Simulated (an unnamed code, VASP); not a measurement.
## AlN in two plane-wave programs

Wanted: the spread between two codes on one cell, functional and k mesh. The cell is taken from a series of runs on this material, whose earlier steps may have relaxed, scaled, displaced or heated it; both programs get it as it stands.

Program: the unnamed code. Level of theory: plane waves, with VASP 6.6.1 beside it; PBE. Results are calculated unless marked as measured.

## 1. The starting structure

It takes space group I-4m2 (No. 119, tetragonal). The conventional cell has a = 3.159 Å, b = 3.159 Å, c = 4.226 Å, α = 90.00°, β = 90.00°, γ = 90.00°. N has 4 Al at 1.90 Å nearest. Al has 4 N at 1.90 Å nearest. Farther neighbours and most contacts between anions are not listed.

## 2. VASP: zone-centre phonons, PBE, pair 1

Second derivatives magnify differences that forces hide, and they need a tight electronic threshold.

Lines of VASP's logs that name or quote its potential files are left out.

Contents of INCAR:

```
SYSTEM = AlN
PREC = Accurate
ENCUT = 600
EDIFF = 1E-08
NELM = 120
ISMEAR = 0
SIGMA = 0.01
LREAL = .FALSE.
ALGO = Normal
GGA = PE
NBANDS = 10
LORBIT = 11
LWAVE = .FALSE.
LCHARG = .FALSE.
ISIF = 2
IBRION = 8
LEPSILON = .TRUE.
LASPH = .TRUE.
GGA_COMPAT = .FALSE.
EFERMI = MIDGAP
KPAR = 2
```

Contents of POSCAR:

```
AlN
1.0
    0.0000000000      2.2337136152      2.1132078960
    2.2337136152      0.0000000000      2.1132078960
    2.2337136152      2.2337136152      0.0000000000
N Al
1 1
Direct
    0.2500000000      0.2500000000      0.2500000000
    0.0000000000      0.0000000000      0.0000000000
```

Contents of KPOINTS:

```
Automatic mesh
0
Gamma
12 12 12
0 0 0
```

Potentials, in the order of the species: N and Al (PBE family, release 64).

Run with:

```sh
mpirun -np 2 vasp_std
```

Numbers of over 12 decimals in the logs are rounded to 6 here.

Log:

```text
[banner, memory and clock lines left out]
running    2 mpi-ranks, on    1 nodes
 distrk:  each k-point on    1 cores,    2 groups
 distr:  one band on    1 cores,    1 groups

 POSCAR found type information on POSCAR N Al
 POSCAR found :  2 types and       2 ions
 LDA part: xc-table for (Slater+PW92), standard interpolation
 POSCAR, INCAR and KPOINTS ok, starting setup
 FFT: planning ... GRIDC
 FFT: planning ... GRID_SOFT
 FFT: planning ... GRID
 WAVECAR not read
 entering main loop
       N       E                     dE             d eps       ncg     rms          rms(c)
DAV:   1     0.148285603937E+02    0.14829E+02   -0.42684E+03  3300   0.759E+02
DAV:   2    -0.160453786912E+02   -0.30874E+02   -0.29433E+02  3960   0.160E+02
DAV:   3    -0.171790993494E+02   -0.11337E+01   -0.11322E+01  3858   0.311E+01
DAV:   4    -0.171849615973E+02   -0.58622E-02   -0.58619E-02  3694   0.229E+00
DAV:   5    -0.171850321071E+02   -0.70510E-04   -0.70509E-04  3820   0.250E-01    0.855E+00
DAV:   6    -0.148425988934E+02    0.23424E+01   -0.12338E+01  3934   0.199E+01    0.283E+00
DAV:   7    -0.148379023638E+02    0.46965E-02   -0.14385E-01  3502   0.324E+00    0.200E+00
DAV:   8    -0.148324934665E+02    0.54089E-02   -0.25250E-02  3420   0.179E+00    0.526E-01
DAV:   9    -0.148314760443E+02    0.10174E-02   -0.26399E-03  3730   0.360E-01    0.224E-01
DAV:  10    -0.148315364897E+02   -0.60445E-04   -0.47928E-04  3588   0.152E-01    0.237E-02
DAV:  11    -0.148315396569E+02   -0.31672E-05   -0.21516E-05  3682   0.324E-02    0.138E-02
DAV:  12    -0.148315397301E+02   -0.73138E-07   -0.77537E-07  3632   0.778E-03    0.163E-03
DAV:  13    -0.148315397267E+02    0.34000E-08   -0.18907E-07  3720   0.264E-03    0.946E-04
DAV:  14    -0.148315397350E+02   -0.82877E-08   -0.14671E-08  2000   0.939E-04
   1 F= -.14831540E+02 E0= -.14831540E+02  d E =0.000000E+00
 Linear response reoptimize wavefunctions to high precision
DAV:   1    -0.148315397364E+02   -0.13964E-08   -0.24082E-09  3538   0.373E-04
DAV:   2    -0.148315397364E+02    0.39790E-12   -0.16051E-11  1794   0.400E-05
 Linear response G [H, r] |phi>, progress :
  Direction:   1
       N       E                     dE             d eps       ncg     rms
RMM:   1    -0.331489366256E+02   -0.33149E+02    0.17977E+01  7965   0.521E+01
RMM:   2    -0.301580925851E+02    0.29908E+01   -0.11908E+00  5279   0.104E+01
RMM:   3    -0.301711954101E+02   -0.13103E-01   -0.10368E-02  5357   0.105E+00
RMM:   4    -0.301719578518E+02   -0.76244E-03    0.98986E-05  5555   0.132E-01
RMM:   5    -0.301719883894E+02   -0.30538E-04    0.50529E-05  5664   0.203E-02
RMM:   6    -0.301719910830E+02   -0.26936E-05    0.30799E-05  5908   0.331E-03
RMM:   7    -0.301719918397E+02   -0.75668E-06    0.25431E-05  5852   0.816E-04
RMM:   8    -0.301719931357E+02   -0.12960E-05    0.25449E-05  5346   0.379E-04
RMM:   9    -0.301719980792E+02   -0.49436E-05    0.23914E-05  4384   0.321E-04
RMM:  10    -0.301720045565E+02   -0.64773E-05   -0.48504E-05  3934   0.320E-04
RMM:  11    -0.301719931388E+02    0.11418E-04   -0.73546E-05  3428   0.319E-04
RMM:  12    -0.301720039018E+02   -0.10763E-04    0.11859E-05  2776   0.319E-04
 Linear response G [H, r] |phi>, progress :
  Direction:   2
       N       E                     dE             d eps       ncg     rms
RMM:   1    -0.296564571572E+02   -0.29656E+02    0.41693E+01  7899   0.511E+01
RMM:   2    -0.281218780052E+02    0.15346E+01   -0.10743E+00  5262   0.991E+00
RMM:   3    -0.281382572651E+02   -0.16379E-01   -0.10350E-02  5337   0.100E+00
RMM:   4    -0.281389411933E+02   -0.68393E-03    0.24573E-05  5562   0.127E-01
RMM:   5    -0.281389670763E+02   -0.25883E-04    0.85237E-06  5672   0.196E-02
RMM:   6    -0.281389679486E+02   -0.87235E-06    0.61719E-06  5892   0.333E-03
RMM:   7    -0.281389686006E+02   -0.65196E-06    0.68895E-08  5809   0.916E-04
RMM:   8    -0.281389686405E+02   -0.39897E-07    0.64768E-07  5315   0.495E-04
RMM:   9    -0.281389686459E+02   -0.54238E-08    0.49891E-07  4302   0.439E-04
RMM:  10    -0.281389686589E+02   -0.12985E-07   -0.51332E-07  3971   0.437E-04
RMM:  11    -0.281389686556E+02    0.32865E-08   -0.13122E-06  3460   0.436E-04
RMM:  12    -0.281389686560E+02   -0.43096E-09   -0.24470E-06  2847   0.435E-04
 Linear response G [H, r] |phi>, progress :
  Direction:   3
       N       E                     dE             d eps       ncg     rms
RMM:   1    -0.315173258740E+02   -0.31517E+02    0.29817E+01  7754   0.519E+01
RMM:   2    -0.291580377453E+02    0.23593E+01   -0.11446E+00  5237   0.102E+01
RMM:   3    -0.291712002333E+02   -0.13162E-01   -0.14666E-02  5328   0.101E+00
RMM:   4    -0.291715108288E+02   -0.31060E-03   -0.21008E-04  5599   0.128E-01
RMM:   5    -0.291715148565E+02   -0.40277E-05   -0.58885E-06  5673   0.194E-02
RMM:   6    -0.291715150709E+02   -0.21446E-06   -0.18527E-06  5891   0.327E-03
RMM:   7    -0.291715150638E+02    0.71688E-08   -0.19309E-06  5820   0.893E-04
[...]
dielectric tensor                  component  1 :     5.148     0.826     1.045
 Linear response to external field (no local field effect), progress :
  Direction:   2
       N       E                     dE             d eps       ncg     rms          rms(c)
RMM:   1    -0.189771280396E+00   -0.18977E+00   -0.64071E-01  7352   0.216E+00
[...]
RMM:   6    -0.230734671591E+00   -0.15949E-03   -0.13589E-06 16357   0.999E-03    0.467E-03
RMM:   7    -0.230865418092E+00   -0.13075E-03   -0.55088E-07 15983   0.638E-03    0.336E-04
RMM:   8    -0.230864950287E+00    0.46780E-06   -0.77897E-09 16679   0.481E-04    0.117E-04
RMM:   9    -0.230865491329E+00   -0.54104E-06   -0.62901E-09 15134   0.276E-04    0.151E-05
RMM:  10    -0.230865606515E+00   -0.11519E-06   -0.54951E-09 10891   0.473E-05    0.482E-06
 change of polarisation eV/A/(eV/A) component  2 :     0.042     0.419     0.005
 dielectric tensor                  component  2 :     0.357     4.594     0.043
 Linear response to external field, progress :
  Direction:   3
       N       E                     dE             d eps       ncg     rms          rms(c)
RMM:   1    -0.216005304761E+00   -0.21601E+00   -0.79314E-01 12437   0.226E+00
RMM:   2    -0.221041804928E+00   -0.50365E-02   -0.20172E-03  9053   0.318E-01    0.688E-01
RMM:   3    -0.218205067749E+00    0.28367E-02   -0.28523E-03  8810   0.367E-01    0.420E-01
RMM:   4    -0.231850200561E+00   -0.13645E-01   -0.46203E-03  9195   0.477E-01    0.633E-02
RMM:   5    -0.234275041449E+00   -0.24248E-02   -0.87718E-05  9224   0.769E-02    0.109E-02
RMM:   6    -0.234425341809E+00   -0.15030E-03   -0.13722E-06  9541   0.985E-03    0.461E-03
RMM:   7    -0.234561632928E+00   -0.13629E-03   -0.57156E-07  9334   0.644E-03    0.334E-04
RMM:   8    -0.234561060422E+00    0.57251E-06   -0.53183E-09  9750   0.452E-04    0.120E-04
RMM:   9    -0.234561569183E+00   -0.50876E-06   -0.39161E-09  8732   0.278E-04    0.915E-06
 change of polarisation eV/A/(eV/A) component  3 :     0.097     0.022     0.426
 dielectric tensor                  component  3 :     0.834     0.188     4.653
 Linear response DOF=           4
 Linear response progress:
  Degree of freedom:   1/  4
       N       E                     dE             d eps       ncg     rms          rms(c)
RMM:   1    -0.233847022240E+00   -0.23385E+00    0.22992E-01 19059   0.331E+00
RMM:   2    -0.235222838193E+00   -0.13758E-02   -0.22819E-03 14608   0.459E-01    0.175E-01
RMM:   3    -0.236228748557E+00   -0.10059E-02   -0.66975E-04 14059   0.185E-01    0.872E-02
RMM:   4    -0.238182546502E+00   -0.19538E-02   -0.57853E-04 14021   0.170E-01    0.234E-02
RMM:   5    -0.238219256985E+00   -0.36710E-04   -0.18744E-05 15825   0.402E-02    0.263E-03
RMM:   6    -0.238237152864E+00   -0.17896E-04   -0.22742E-07 16301   0.374E-03    0.111E-03
RMM:   7    -0.238232196799E+00    0.49561E-05   -0.42624E-08 16052   0.156E-03    0.892E-05
RMM:   8    -0.238231233917E+00    0.96288E-06   -0.13171E-08 16591   0.194E-04    0.531E-05
RMM:   9    -0.238231241997E+00   -0.80807E-08   -0.13365E-08 16507   0.987E-05    0.438E-06
 first order change of Fermi-energy   0.64054E-04
 force on displaced ion       1 direction 1 : -14.430  -0.000  -0.000
 Born effective charge ion    1 direction 1 :  -2.553   0.000   0.000
 Linear response progress:
  Degree of freedom:   2/  4
       N       E                     dE             d eps       ncg     rms          rms(c)
RMM:   1    -0.233806846904E+00   -0.23381E+00    0.21446E-01 11033   0.329E+00
RMM:   2    -0.235078823279E+00   -0.12720E-02   -0.22421E-03  8623   0.449E-01    0.171E-01
RMM:   3    -0.236119864580E+00   -0.10410E-02   -0.62756E-04  8313   0.181E-01    0.853E-02
RMM:   4    -0.238056449193E+00   -0.19366E-02   -0.53826E-04  8127   0.165E-01    0.235E-02
RMM:   5    -0.238107207767E+00   -0.50759E-04   -0.17180E-05  9279   0.389E-02    0.266E-03
RMM:   6    -0.238123807307E+00   -0.16600E-04   -0.20287E-07  9442   0.365E-03    0.107E-03
RMM:   7    -0.238118866973E+00    0.49403E-05   -0.34070E-08  9405   0.155E-03    0.888E-05
RMM:   8    -0.238117769746E+00    0.10972E-05   -0.76843E-09  9703   0.197E-04    0.507E-05
RMM:   9    -0.238117756507E+00    0.13239E-07   -0.76832E-09  9703   0.976E-05    0.437E-06
RMM:  10    -0.238117781484E+00   -0.24977E-07   -0.76493E-09 10317   0.361E-05    0.234E-06
RMM:  11    -0.238117790474E+00   -0.89895E-08   -0.60006E-09  8825   0.335E-05    0.172E-07
 first order change of Fermi-energy   0.80224E-03
 force on displaced ion       1 direction 3 :  -0.000  -0.000 -13.284
 Born effective charge ion    1 direction 3 :   0.000   0.000  -2.522
 Linear response progress:
  Degree of freedom:   3/  4
       N       E                     dE             d eps       ncg     rms          rms(c)
RMM:   1    -0.602049092374E-02   -0.60205E-02   -0.34575E-03 23202   0.725E-01
RMM:   2    -0.539745809349E-02    0.62303E-03   -0.31433E-04 14748   0.160E-01    0.849E-02
RMM:   3    -0.530997401253E-02    0.87484E-04   -0.61101E-05 15356   0.544E-02    0.470E-02
RMM:   4    -0.532834192278E-02   -0.18368E-04   -0.52850E-05 15139   0.537E-02    0.835E-03
RMM:   5    -0.532784268633E-02    0.49924E-06   -0.21150E-06 15526   0.127E-02    0.961E-04
RMM:   6    -0.532635798068E-02    0.14847E-05   -0.10563E-07 16029   0.160E-03    0.449E-04
RMM:   7    -0.532480330160E-02    0.15547E-05   -0.61473E-08 15790   0.793E-04    0.496E-05
RMM:   8    -0.532481002285E-02   -0.67213E-08   -0.48637E-08 16240   0.845E-05    0.256E-05
 first order change of Fermi-energy   0.25567E-05
 force on displaced ion       2 direction 1 : -14.435   0.000   0.000
 Born effective charge ion    2 direction 1 :   2.553   0.000   0.000
 Linear response progress:
  Degree of freedom:   4/  4
       N       E                     dE             d eps       ncg     rms          rms(c)
RMM:   1    -0.571464183275E-02   -0.57146E-02   -0.53822E-03 13088   0.680E-01
RMM:   2    -0.513124133768E-02    0.58340E-03   -0.29280E-04  8635   0.153E-01    0.810E-02
RMM:   3    -0.504315553526E-02    0.88086E-04   -0.47090E-05  8927   0.515E-02    0.454E-02
RMM:   4    -0.504634711546E-02   -0.31916E-05   -0.45026E-05  8838   0.518E-02    0.798E-03
RMM:   5    -0.504258794319E-02    0.37592E-05   -0.19013E-06  9042   0.126E-02    0.963E-04
RMM:   6    -0.504063373020E-02    0.19542E-05   -0.35624E-08  9284   0.162E-03    0.471E-04
RMM:   7    -0.503897916881E-02    0.16546E-05   -0.12066E-08  9199   0.827E-04    0.563E-05
RMM:   8    -0.503897639898E-02    0.27698E-08   -0.22425E-10  9425   0.872E-05    0.317E-05
 first order change of Fermi-energy   0.13941E-03
 force on displaced ion       2 direction 3 :  -0.000  -0.000 -13.292
 Born effective charge ion    2 direction 3 :   0.000   0.000   2.523
 Born effective charges drift removed
 Linear response finished
```

Parts of OUTCAR (step 2):

```text
ion  position               nearest neighbor table
   1  0.250  0.250  0.250-   2 1.90   2 1.90   2 1.90   2 1.90
   2  0.000  0.000  0.000-   1 1.90   1 1.90   1 1.90   1 1.90

  LATTYP: Found a body centered tetragonal cell.
 ALAT       =     3.1589480891
 C/A-ratio  =     1.3379187226

 Subroutine GETGRP returns: Found  8 space group operations
 (whereof  8 operations were pure point group operations)

The static configuration has the point symmetry D_2d.

 Found    163 irreducible k-points:

   k-points           NKPTS =    163   k-points in BZ     NKDIM =    163   number of bands    NBANDS=     10

   dimension x,y,z NGX =    28 NGY =   28 NGZ =   28
   dimension x,y,z NGXF=    56 NGYF=   56 NGZF=   56

   ENCUT  =  600.0 eV  44.10 Ry    6.64 a.u.   6.14  6.14  6.31*2*pi/ulx,y,z

   NELECT =       8.0000    total number of electrons

 k-points in reciprocal lattice and weights: Automatic mesh
   0.00000000  0.00000000  0.00000000       0.001
   0.08333333  0.00000000  0.00000000       0.005
   0.16666667  0.00000000  0.00000000       0.005
   0.25000000  0.00000000  0.00000000       0.005
   0.33333333 -0.00000000  0.00000000       0.005
   0.41666667  0.00000000  0.00000000       0.005
   0.50000000  0.00000000  0.00000000       0.002
   0.08333333  0.08333333  0.00000000       0.001
   0.16666667  0.08333333  0.00000000       0.005
[...]
-0.33333333  0.16666667  0.50000000       0.002
  -0.25000000  0.25000000  0.50000000       0.001

 average (electrostatic) potential at core
       1 -60.0597       2 -71.7952

  Total       -0.0413097     -0.0413097      0.7637591      0.0000000      0.0000000      0.0000000
  in kB       -3.1385946     -3.1385946     58.0282892      0.0000000      0.0000000      0.0000000
  external PRESSURE =      17.2503667 kB  Pullay stress =       0.0000000 kB

  energy-cutoff  :      600.00
  volume of cell :       21.09
      direct lattice vectors                 reciprocal lattice vectors
     0.000000000  2.233713615  2.113207896    -0.223842482  0.223842482  0.236607104
     2.233713615  0.000000000  2.113207896     0.223842482 -0.223842482  0.236607104
     2.233713615  2.233713615  0.000000000     0.223842482  0.223842482 -0.236607104

 POSITION                                       TOTAL-FORCE (eV/Angst)
 -----------------------------------------------------------------------------------
      1.11686      1.11686      1.05660        -0.000000     -0.000000      0.000000
      0.00000      0.00000      0.00000         0.000000      0.000000     -0.000000
 -----------------------------------------------------------------------------------
    total drift:                                0.000000      0.000000     -0.000000

 MACROSCOPIC STATIC DIELECTRIC TENSOR (including local field effects in DFT)
 ------------------------------------------------------
           4.594127    -0.000000     0.000000
           0.000000     4.594127     0.000000
           0.000000     0.000000     4.653223
 ------------------------------------------------------

 PIEZOELECTRIC TENSOR (including local field effects)  for field in x, y, z        (C/m^2)
          XX          YY          ZZ          XY          YZ          ZX
  --------------------------------------------------------------------------------
  x     0.00000    -0.00000     0.00000     0.00000    -0.62139     0.00000
  y    -0.00000     0.00000     0.00000     0.00000     0.00000    -0.62139
  z     0.00000     0.00000     0.00000    -0.62133     0.00000     0.00000

 BORN EFFECTIVE CHARGES (including local field effects) (in |e|, cummulative output)
 ---------------------------------------------------------------------------------
 ion    1
    1    -2.55272     0.00000     0.00000
    2     0.00000    -2.55272    -0.00000
    3     0.00000     0.00000    -2.52243
 ion    2
    1     2.55272     0.00000     0.00000
    2     0.00000     2.55272     0.00000
    3     0.00000     0.00000     2.52243

 Eigenvectors and eigenvalues of the dynamical matrix
 ----------------------------------------------------

   1 f  =   19.561347 THz   122.907571 2PiTHz  652.496317 cm-1    80.899196 meV
             X         Y         Z           dx          dy          dz
      1.116857  1.116857  1.056604     0.000000   -0.811344    0.000000
      0.000000  0.000000  0.000000    -0.000000    0.584570   -0.000000

   2 f  =   19.561347 THz   122.907571 2PiTHz  652.496317 cm-1    80.899196 meV
             X         Y         Z           dx          dy          dz
      1.116857  1.116857  1.056604    -0.811344   -0.000000   -0.000000
      0.000000  0.000000  0.000000     0.584570    0.000000   -0.000000

   3 f  =   18.769419 THz   117.931736 2PiTHz  626.080415 cm-1    77.624043 meV
             X         Y         Z           dx          dy          dz
      1.116857  1.116857  1.056604    -0.000000    0.000000    0.811316
      0.000000  0.000000  0.000000     0.000000   -0.000000   -0.584608

   4 f/i=    0.001727 THz     0.010848 2PiTHz    0.057592 cm-1     0.007140 meV
             X         Y         Z           dx          dy          dz
      1.116857  1.116857  1.056604     0.006831    0.584530    0.000000
      0.000000  0.000000  0.000000     0.009480    0.811288    0.000000

   5 f/i=    0.001727 THz     0.010848 2PiTHz    0.057592 cm-1     0.007140 meV
             X         Y         Z           dx          dy          dz
      1.116857  1.116857  1.056604    -0.584530    0.006831    0.000000
      0.000000  0.000000  0.000000    -0.811288    0.009480    0.000000

   6 f/i=    0.002546 THz     0.015996 2PiTHz    0.084919 cm-1     0.010529 meV
             X         Y         Z           dx          dy          dz
      1.116857  1.116857  1.056604     0.000000    0.000000   -0.584608
      0.000000  0.000000  0.000000    -0.000000    0.000000   -0.811316

 MACROSCOPIC STATIC DIELECTRIC TENSOR IONIC CONTRIBUTION
 ------------------------------------------------------
           3.874360     0.000000     0.000000
           0.000000     3.874360     0.000000
           0.000000     0.000000     4.108797
 ------------------------------------------------------

 ELASTIC MODULI CONTR FROM IONIC RELAXATION (kBar)
 Direction    XX          YY          ZZ          XY          YZ          ZX
 --------------------------------------------------------------------------------
 XX           0.0000      0.0000      0.0000      0.0000      0.0000      0.0000
 YY           0.0000      0.0000      0.0000      0.0000      0.0000      0.0000
 ZZ           0.0000      0.0000      0.0000      0.0000      0.0000      0.0000
 XY           0.0000      0.0000      0.0000   -408.2708      0.0000      0.0000
 YZ           0.0000      0.0000      0.0000      0.0000   -356.3491     -0.0000
 ZX           0.0000      0.0000      0.0000      0.0000     -0.0000   -351.5370
 --------------------------------------------------------------------------------

 PIEZOELECTRIC TENSOR IONIC CONTR  for field in x, y, z        (C/m^2)
          XX          YY          ZZ          XY          YZ          ZX
  --------------------------------------------------------------------------------
  x     0.00000     0.00000     0.00000     0.00000     1.10563     0.00000
  y     0.00000     0.00000     0.00000     0.00000     0.00000     1.09814
  z     0.00000     0.00000     0.00000     1.21872     0.00000     0.00000
```

[end of part 1 of 2]

[Lines on the potential files, build, host, timing and source positions are cut from VASP's logs without a mark.]

[Logs are printed without paths, hosts, clocks, repeated set-up lines and the standing remarks that a program may print on its own settings, such as how far it seeks lower states.]

[Hosts, paths, dates, database ids (printed as entryN), source tags and the programs' standing remarks are cut or masked in the printed files.]

[VASP runs that did not converge can be left out without a line of their own.]
